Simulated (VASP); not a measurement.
# Hf31SnO63 (a cell with a defect) in VASP: single point with PBE

Aim: the single point of Hf31SnO63 (a cell with a defect) with PBE.

Everything below comes from runs of VASP 6.6.1. Logs are shortened: lines on timing, memory, paths and dates and some standing lists are left out, and cuts for length are marked.

### Step 1. The cell of the first run

The cell holds a defect, 95 atoms: a = 10.323 Å, b = 10.425 Å, c = 10.705 Å, α = 90.00°, β = 99.66°, γ = 90.00°.

### Step 2. Single point, PBE

Input file INCAR:

```
PREC     = Accurate       # precision mode
ENCUT    = 520            # plane-wave cutoff, eV
EDIFF    = 1E-6           # SCF threshold, eV
ISMEAR   = -1             # smearing method
SIGMA    = 0.01           # smearing width, eV
LREAL    = Auto         
LASPH    = T              # aspherical terms in the spheres
NELM     = 120            # most SCF steps
ALGO     = Normal         # electronic algorithm
ISIF     = 2              # what is computed and relaxed
LWAVE    = F              # write WAVECAR
LCHARG   = T              # write CHGCAR
GGA      = PE             # functional
LELF     = T              # ELF
LVHAR    = T            
NELECT   = 700.0        
NBANDS   = 404            # bands
GGA_COMPAT= F
```

Input file KPOINTS:

```
regular mesh
0
Gamma
  1 1 1
```

Input file POSCAR:

```
Hf31SnO63
1.0
   10.3232443400      0.0000000000     -0.0100672100
    0.0000000000     10.4249879500      0.0000000000
   -1.7858212400      0.0000000000     10.5551946600
Hf O Sn
31 63 1
Direct
    0.1400543989      0.2292715048      0.3530312516
    0.3616989202      0.4822433372      0.3975897194
    0.3622159519      0.2729847413      0.1459922001
    0.1396112980      0.0212261809      0.1040313819
    0.1405897249      0.2295334563      0.8559130247
    0.3634805579      0.4794612844      0.8955827818
    0.3627971476      0.2717111677      0.6478133349
    0.1348130823      0.0271860513      0.6017554607
    0.1375027717      0.7290431987      0.3523274872
    0.3631147240      0.9782851293      0.3940052325
    0.3627414209      0.7700194326      0.1449214596
    0.1375432603      0.5198020207      0.1041025884
    0.1344755407      0.7264897148      0.8557628537
    0.3629359716      0.9777841721      0.8950333786
    0.3402227265      0.7811077470      0.6408293025
    0.1364407403      0.5205664786      0.6045981325
    0.6366306758      0.2267797990      0.3528777257
    0.8661930317      0.4789609324      0.3924644137
    0.8631597727      0.2700007212      0.1457380808
    0.6378715217      0.0218726689      0.1055623198
    0.6372244762      0.2266804844      0.8543318735
    0.8605231950      0.4760641068      0.8966090294
    0.8655094937      0.2682621370      0.6462195587
    0.6368880582      0.0202578205      0.6045539223
    0.6388823666      0.7303758269      0.3540405355
    0.8617695439      0.9796583921      0.3959491984
    0.8652069592      0.7722289790      0.1484570328
    0.6385372696      0.5201173267      0.1039740127
    0.6424365090      0.7387068860      0.8676670201
    0.8651969232      0.9810653031      0.8967105906
    0.8606863153      0.7732294402      0.6440944707
    0.2298528332      0.3738971309      0.4891294461
    0.2772724645      0.1218391510      0.2611532732
    0.2790548941      0.1270773110      0.0106260348
    0.2250560609      0.3790860987      0.2387531761
    0.0354668688      0.1641502758      0.1736124459
    0.4676124444      0.4140465104      0.0739045692
    0.4695676582      0.3424566055      0.3276114385
    0.0318222552      0.0887257348      0.4241524189
    0.2252581853      0.3710249878      0.9895718784
    0.2772166046      0.1220198876      0.7610942171
    0.2755913471      0.1300314805      0.5112154685
    0.2247994496      0.3798431044      0.7395081274
    0.0354553703      0.1660701016      0.6760058484
    0.4647852331      0.4259846211      0.5851633383
    0.4668080031      0.3339431878      0.8274147718
    0.0360977759      0.0845608790      0.9232856791
    0.2197628200      0.8759842802      0.4872670103
    0.2772123688      0.6214896294      0.2627687504
    0.2727310428      0.6268572517      0.0108422730
    0.2261131911      0.8779445402      0.2377363732
    0.0347122879      0.6636612792      0.1747100677
    0.4706499346      0.9065997321      0.0684779795
    0.4689093433      0.8396565663      0.3204293860
    0.0364228931      0.5844694925      0.4232193602
    0.2258571406      0.8704206663      0.9863702436
    0.2760609840      0.6246906485      0.7597168057
    0.2744529569      0.6334628666      0.5130660572
    0.2190175729      0.8819078322      0.7365855555
    0.0309196874      0.6631140280      0.6751173413
    0.4674188900      0.9028497859      0.5725696700
    0.4657667969      0.8271629550      0.8118930973
    0.0289000029      0.5857662879      0.9233285501
    0.7258806925      0.3686302512      0.4860141096
    0.7750682279      0.1219539544      0.2615845243
    0.7750441428      0.1277196786      0.0120663016
    0.7257597421      0.3786766716      0.2370924535
    0.5316045286      0.1626942408      0.1752466480
    0.9648136999      0.4139043096      0.0731742642
    0.9689904074      0.3359714659      0.3235224464
    0.5323333213      0.0859986544      0.4258423776
    0.7238568768      0.3708887628      0.9866198357
    0.7760729459      0.1207270151      0.7614373605
    0.7743907502      0.1271012706      0.5118079098
    0.7295664399      0.3770962169      0.7371214525
    0.5334352140      0.1642342858      0.6731669547
    0.9670447926      0.4126858782      0.5741409013
    0.9668389857      0.3346386354      0.8273054799
    0.5349710713      0.0816667544      0.9227580727
    0.7245837218      0.8700651226      0.4894062508
    0.7759603225      0.6222152547      0.2615363047
    0.7768773099      0.6299274486      0.0115160008
    0.7250067752      0.8791715313      0.2397181353
    0.5319078408      0.6578520194      0.1794919144
    0.9685881576      0.9145313703      0.0759786677
    0.9672571239      0.8362857125      0.3265585250
    0.5302774806      0.6021214323      0.4454624413
    0.7278319793      0.8732031516      0.9932202630
    0.7365460197      0.6243130942      0.7498250096
    0.7807630839      0.6246796594      0.5111734079
    0.7211912566      0.8781141637      0.7405896061
    0.9648969297      0.9156973685      0.5765969686
    0.9612130966      0.8314680844      0.8261786230
    0.5330026827      0.5895056826      0.9204227718
    0.6470300738      0.5053397395      0.5947797009
```

Potentials or basis: VASP PAW PBE potentials, release 64 (Hf_pv, O, Sn_d).

Command:

```bash
$ cat potpaw_PBE.64/Hf_pv/POTCAR potpaw_PBE.64/O/POTCAR potpaw_PBE.64/Sn_d/POTCAR > POTCAR
$ mpirun -np 1 vasp_gam > vasp.out
```

OUTCAR:

```text
PREC = Accurate
   ENCUT = 520
   EDIFF = 1E-6
   ISMEAR = -1
   LREAL = Auto
   LASPH = T
   NELM = 120
   ISIF = 2
   GGA = PE
   NELECT = 700.0

 ion  position               nearest neighbor table
   1  0.140  0.229  0.353-  39 2.06  70 2.07  36 2.15  33 2.17  32 2.19  35 2.25  42 2.26  19 3.34
                             8 3.40   4 3.44  10 3.46   2 3.47   3 3.48   7 3.61
   2  0.362  0.482  0.398-  38 2.05  49 2.13  32 2.13  87 2.13  45 2.19  58 2.28  35 2.29  95 3.33
                             9 3.44   7 3.46   3 3.47   1 3.47  16 3.49  12 3.60
   3  0.362  0.273  0.146-  37 2.06  68 2.07  35 2.16  34 2.18  38 2.19  40 2.25  33 2.27  17 3.33
                             6 3.44  12 3.44   2 3.47   4 3.47   1 3.48   5 3.56
   4  0.140  0.021  0.104-  36 2.05  85 2.07  47 2.15  51 2.16  34 2.18  33 2.27  56 2.29  30 3.32
                             5 3.43   1 3.44  11 3.47   3 3.47  14 3.50  10 3.57
   5  0.141  0.230  0.856-  47 2.06  78 2.08  40 2.14  44 2.15  41 2.18  43 2.26  34 2.27  23 3.34
                             4 3.43   8 3.44   6 3.45  14 3.47   7 3.48   3 3.56
   6  0.363  0.479  0.896-  46 2.06  94 2.07  37 2.14  57 2.19  40 2.19  43 2.26  50 2.27  28 3.33
                             7 3.42   3 3.44   5 3.45  13 3.47  12 3.51  16 3.60
   7  0.363  0.272  0.648-  76 2.07  45 2.09  46 2.14  42 2.17  43 2.18  41 2.25  32 2.26  21 3.32
                             6 3.42   8 3.45   2 3.46  16 3.47   5 3.48   1 3.61
   8  0.135  0.027  0.602-  44 2.01  92 2.08  39 2.12  42 2.16  59 2.17  48 2.26  41 2.28  15 3.31
                            26 3.31   1 3.40   5 3.44   7 3.45  10 3.54  14 3.63  23 3.84
   9  0.138  0.729  0.352-  55 2.05  86 2.06  52 2.13  49 2.17  48 2.18  51 2.26  58 2.27  27 3.29
                            12 3.44   2 3.44  10 3.47  16 3.47  15 3.47  11 3.50
  10  0.363  0.978  0.394-  54 2.05  71 2.06  33 2.15  61 2.18  48 2.20  51 2.26  42 2.30  24 3.33
                            15 3.39  11 3.44   1 3.46   9 3.47   8 3.54   4 3.57
  11  0.363  0.770  0.145-  53 2.06  84 2.08  54 2.14  50 2.17  51 2.17  49 2.27  56 2.27  25 3.34
                            10 3.44  14 3.44   4 3.47  12 3.47   9 3.50  13 3.59
  12  0.138  0.520  0.104-  52 2.05  69 2.08  35 2.15  50 2.16  63 2.18  40 2.26  49 2.29  22 3.34
                            13 3.42   9 3.44   3 3.44  11 3.47   6 3.51   2 3.60
  13  0.134  0.726  0.856-  63 2.03  93 2.08  60 2.15  56 2.16  57 2.20  50 2.25  59 2.32  31 3.35
                            12 3.42  15 3.43  16 3.44   6 3.47  14 3.50  11 3.59
  14  0.363  0.978  0.895-  79 2.06  53 2.13  41 2.16  56 2.16  62 2.17  34 2.25  59 2.29  20 3.35
                            15 3.38  11 3.44   5 3.47   4 3.50  13 3.50   8 3.63  29 3.86
  15  0.340  0.781  0.641-  59 2.04  61 2.05  58 2.10  62 2.11  48 2.13  57 2.24   8 3.31  14 3.38
                            10 3.39  16 3.42  13 3.43   9 3.47  29 3.64
  16  0.136  0.521  0.605-  77 2.06  60 2.06  55 2.15  43 2.15  58 2.20  32 2.28  57 2.28  18 3.32
                            15 3.42  13 3.44   9 3.47   7 3.47   2 3.49   6 3.60
  17  0.637  0.227  0.353-  71 2.05  38 2.08  68 2.13  64 2.15  65 2.16  74 2.28  67 2.30   3 3.33
                            20 3.40  26 3.45  24 3.45  19 3.51  18 3.52  23 3.63
  18  0.866  0.479  0.392-  70 2.04  55 2.05  81 2.15  77 2.16  64 2.22  90 2.25  67 2.27  16 3.32
                            95 3.40  19 3.42  23 3.49  25 3.50  17 3.52  28 3.58
  19  0.863  0.270  0.146-  69 2.06  36 2.07  70 2.14  66 2.15  67 2.17  65 2.26  72 2.29   1 3.34
                            18 3.42  22 3.42  20 3.46  28 3.47  17 3.51  21 3.60
  20  0.638  0.022  0.106-  68 2.05  53 2.09  79 2.16  83 2.16  66 2.17  88 2.26  65 2.26  14 3.35
                            17 3.40  21 3.43  19 3.46  27 3.48  30 3.53  26 3.58
  21  0.637  0.227  0.854-  79 2.05  46 2.06  76 2.15  72 2.15  73 2.18  66 2.27  75 2.31   7 3.32
                            24 3.43  20 3.43  22 3.45  30 3.46  23 3.53  19 3.60
  22  0.861  0.476  0.897-  78 2.05  63 2.06  69 2.11  72 2.14  75 2.24  82 2.28  89 2.41  12 3.34
                            19 3.42  23 3.45  21 3.45  28 3.48  29 3.53  95 3.61
  23  0.866  0.268  0.646-  44 2.03  77 2.06  78 2.16  75 2.16  74 2.16  73 2.26  64 2.30  95 3.33
                             5 3.34  22 3.45  24 3.48  18 3.49  21 3.53  17 3.63   8 3.84
  24  0.637  0.020  0.605-  76 2.05  61 2.12  71 2.15  91 2.16  74 2.17  80 2.27  73 2.27  10 3.33
[... 64 lines left out ...]
  81  0.776  0.622  0.262-  18 2.15  25 2.17  27 2.27  28 2.28
  82  0.777  0.630  0.012-  27 2.18  28 2.19  29 2.21  22 2.28
[... 321 lines left out ...]
   PSTRESS=    0.0 pullay stress
   NELECT =     700.0000    total number of electrons
   NUPDOWN=      -1.0000    fix difference up-down
   EMIN   =  10.00;   EMAX   =-10.00  energy-range for DOS
   EFERMI =   0.00;   METHOD = LEGACY
   ISMEAR =    -1;   SIGMA  =   0.01  broadening in eV -4-tet -1-fermi 0-gaus
   EFERMI_NEDOS =   21; number of points for ismear=-14 and -15
   IALGO  =     38    algorithm
   IMIX   =      4    mixing-type and parameters
     AMIX     =   0.40;   BMIX     =  1.00
     AMIX_MAG =   1.60;   BMIX_MAG =  1.00
  volume/ion in A,a.u.               =      11.96        80.68
  Fermi-wavevector in a.u.,A,eV,Ry     =   1.393195  2.632758 26.408822  1.940994
  Thomas-Fermi vector in A             =   2.516865
   LORBIT       =      0    0 simple, 1 ext, 2 COOP (PROOUT), +10 PAW based schemes
   GGA     = PE    functional components
   LHFCALC =     F    Hartree Fock is set to
   AEXX    =    0.0000 exact exchange contribution
   IVDW    =     0    specifies the selected vdW correction
   LEPSILON=     F    determine dielectric tensor
   LRPA    =     F    only Hartree local field effects (RPA)
 non-spin polarized calculation
  energy-cutoff  :      520.00
  volume of cell :     1135.76
 maximum number of plane-waves:     15281
 NGX is ok and might be reduce to    80
   NGX = 39   NGY = 39   NGZ = 39

 number of electron     700.0000016 magnetization

 Free energy of the ion-electron system (eV)
  ---------------------------------------------------
  ext. energy  EPLUGINS =         0.00000000
  ---------------------------------------------------
  free energy    TOTEN  =      -964.67237720 eV

  energy without entropy =     -964.67237720  energy(sigma->0) =     -964.67237720

 E-fermi :   3.3060     XC(G=0): -11.2174

 val. band max:        2.9879487260   @ k =   0.0000   0.0000   0.0000
 cond. band min:       6.1776501702   @ k =   0.0000   0.0000   0.0000
 fundamental gap:      3.1897014442
 Fermi energy:         3.3059708508

 k-point     1 :       0.0000    0.0000    0.0000
  band No.  band energies     occupation
      1     -26.8417      2.00000
      2     -26.7310      2.00000
      3     -26.6734      2.00000
      4     -26.6604      2.00000
      5     -26.6337      2.00000
      6     -26.6281      2.00000
[... 354 lines left out ...]
    361       7.6551      0.00000
    362       7.7816      0.00000
 [bands above 362 left out]

------------------------ aborting loop because EDIFF is reached ----------------------------------------

  FORCE on cell =-STRESS in cart. coord.  units (eV):
  Direction    XX          YY          ZZ          XY          YZ          ZX
  --------------------------------------------------------------------------------------
  -------------------------------------------------------------------------------------
  Total      -34.0605789    -37.9304047    -37.2781274     -3.6985787     -0.3774654     -0.6246261
  in kB      -48.0481038    -53.5071358    -52.5869904     -5.2174596     -0.5324777     -0.8811389
  external PRESSURE =     -51.3807434 kB  Pullay stress =       0.0000000 kB

 VOLUME and BASIS-vectors are now :
 -----------------------------------------------------------------------------
  energy-cutoff  :      520.00
  volume of cell :     1135.76
      direct lattice vectors                 reciprocal lattice vectors
    10.323244340  0.000000000 -0.010067210     0.096884757  0.000000000  0.016391821
     0.000000000 10.424987950  0.000000000     0.000000000  0.095923372  0.000000000
    -1.785821240  0.000000000 10.555194660     0.000092406  0.000000000  0.094755715

 POSITION                                       TOTAL-FORCE (eV/Angst)
 -----------------------------------------------------------------------------------
      0.81537      2.39015      3.72490        -0.062714     -0.020207     -0.069096
      3.02388      5.02738      4.19300         0.015220     -0.017197      0.044973
      3.47853      2.84586      1.53733         0.050184      0.013130      0.040526
      1.25546      0.22128      1.09667        -0.065932      0.020961     -0.055810
     -0.07717      2.39288      9.03291        -0.060721     -0.022455     -0.059976
      2.15295      4.99838      9.44939         0.049669     -0.035607      0.067608
[... 87 lines left out ...]
      3.85861      6.14559      9.70988         0.007277     -0.001573      0.033556
      5.61728      5.26816      6.27150        -0.004618     -0.000487      0.004490
 -----------------------------------------------------------------------------------
    total drift:                                0.004719      0.005473     -0.022996

  FREE ENERGIE OF THE ION-ELECTRON SYSTEM (eV)
  ---------------------------------------------------
  free  energy   TOTEN  =      -964.6723771993 eV

  energy  without entropy=     -964.6723771993  energy(sigma->0) =     -964.67237720
```

It took 28 min on 1 thread of Intel Xeon 8259CL, shared host; peak memory 1 GiB.

What came out:

```
Free energy   : -964.6724 eV
Largest force : 0.215 eV/Å
```

Forces on the atoms (eV/Å):
```
Hf  -0.063 -0.020 -0.069
Hf   0.015 -0.017  0.045
Hf   0.050  0.013  0.041
Hf  -0.066  0.021 -0.056
Hf  -0.061 -0.022 -0.060
Hf   0.050 -0.036  0.068
Hf   0.047  0.017  0.072
Hf  -0.059  0.015 -0.064
Hf  -0.064 -0.023 -0.063
Hf   0.060 -0.011  0.033
Hf   0.058  0.019  0.066
Hf  -0.057  0.016 -0.055
Hf  -0.070 -0.023 -0.047
Hf   0.039  0.012  0.077
Hf  -0.069  0.085  0.011
Hf  -0.065  0.014 -0.062
Hf  -0.047 -0.018 -0.056
Hf   0.071 -0.020  0.056
Hf   0.064  0.023  0.064
Hf  -0.043  0.007 -0.063
Hf  -0.059 -0.026 -0.049
Hf   0.081 -0.084  0.119
Hf   0.068  0.008  0.068
Hf  -0.042  0.029 -0.064
Hf  -0.060  0.026 -0.071
Hf   0.060 -0.015  0.059
Hf   0.064  0.024  0.063
Hf  -0.060 -0.001 -0.038
Hf   0.011 -0.004  0.052
Hf   0.060 -0.015  0.068
Hf   0.077  0.053  0.030
O    0.052  0.005 -0.005
O   -0.049 -0.001  0.013
O   -0.049  0.002  0.006
O    0.046 -0.003 -0.016
O    0.014  0.006  0.038
O   -0.012  0.013 -0.039
O   -0.016 -0.013 -0.027
O    0.020 -0.011  0.046
O    0.044 -0.008 -0.008
O   -0.043  0.003  0.011
O   -0.056  0.009  0.015
O    0.050  0.004 -0.011
O    0.008  0.003  0.029
O   -0.178 -0.104 -0.063
O   -0.012  0.001 -0.048
O    0.007 -0.004  0.043
O    0.062 -0.022  0.025
O   -0.044 -0.002  0.021
O   -0.048  0.003  0.006
O    0.047  0.004 -0.008
O    0.013  0.010  0.043
O   -0.029  0.021 -0.032
O   -0.020 -0.022 -0.030
O    0.009 -0.005  0.039
O    0.048 -0.003 -0.011
O   -0.047  0.005 -0.002
O   -0.043  0.015  0.012
O    0.078 -0.008 -0.028
O    0.017  0.006  0.039
O   -0.039  0.026 -0.026
O   -0.002 -0.010 -0.032
O    0.014 -0.005  0.026
O    0.094 -0.101 -0.089
O   -0.050 -0.003  0.009
O   -0.042  0.004  0.010
O    0.046  0.008 -0.020
O    0.022  0.009  0.042
O   -0.017  0.005 -0.043
O   -0.017 -0.002 -0.039
O    0.014 -0.014  0.037
O    0.047  0.004 -0.018
O   -0.044 -0.005  0.015
O   -0.040 -0.003  0.010
O    0.100 -0.089  0.088
O    0.010  0.001  0.037
O   -0.002  0.008 -0.033
O   -0.018  0.005 -0.038
O    0.008  0.003  0.037
O    0.047 -0.018 -0.007
O   -0.042 -0.001  0.012
O   -0.057  0.016 -0.004
O    0.044 -0.001 -0.006
O    0.028  0.018  0.028
O   -0.014  0.006 -0.037
O   -0.013 -0.009 -0.044
O   -0.028  0.036 -0.122
O    0.022 -0.011 -0.022
O   -0.003  0.091  0.104
O    0.062  0.075 -0.055
O    0.035 -0.002 -0.011
O   -0.019  0.002 -0.038
O   -0.006  0.003 -0.044
O    0.007 -0.002  0.034
Sn  -0.005  0.000  0.004
```

Levels at points of the mesh, in eV from the Fermi level:
| k point | band 346 | band 347 | band 348 | band 349 | band 350 | band 351 | band 352 | band 353 | band 354 | band 355 |
| --- | --- | --- | --- | --- | --- | --- | --- | --- | --- | --- |
| (0.00, 0.00, 0.00) | -0.77 | -0.74 | -0.56 | -0.45 | -0.32 | 2.87 | 3.59 | 3.83 | 3.94 | 4.03 |

Caveat: the k points lie up to 0.62 Å⁻¹ apart; the cell carries a net charge on a neutralising background, which shifts energy and pressure; the cell is charged against a uniform background, so pressure and absolute levels hang on convention; spin-orbit coupling is left out, which moves the levels of the heavy elements.
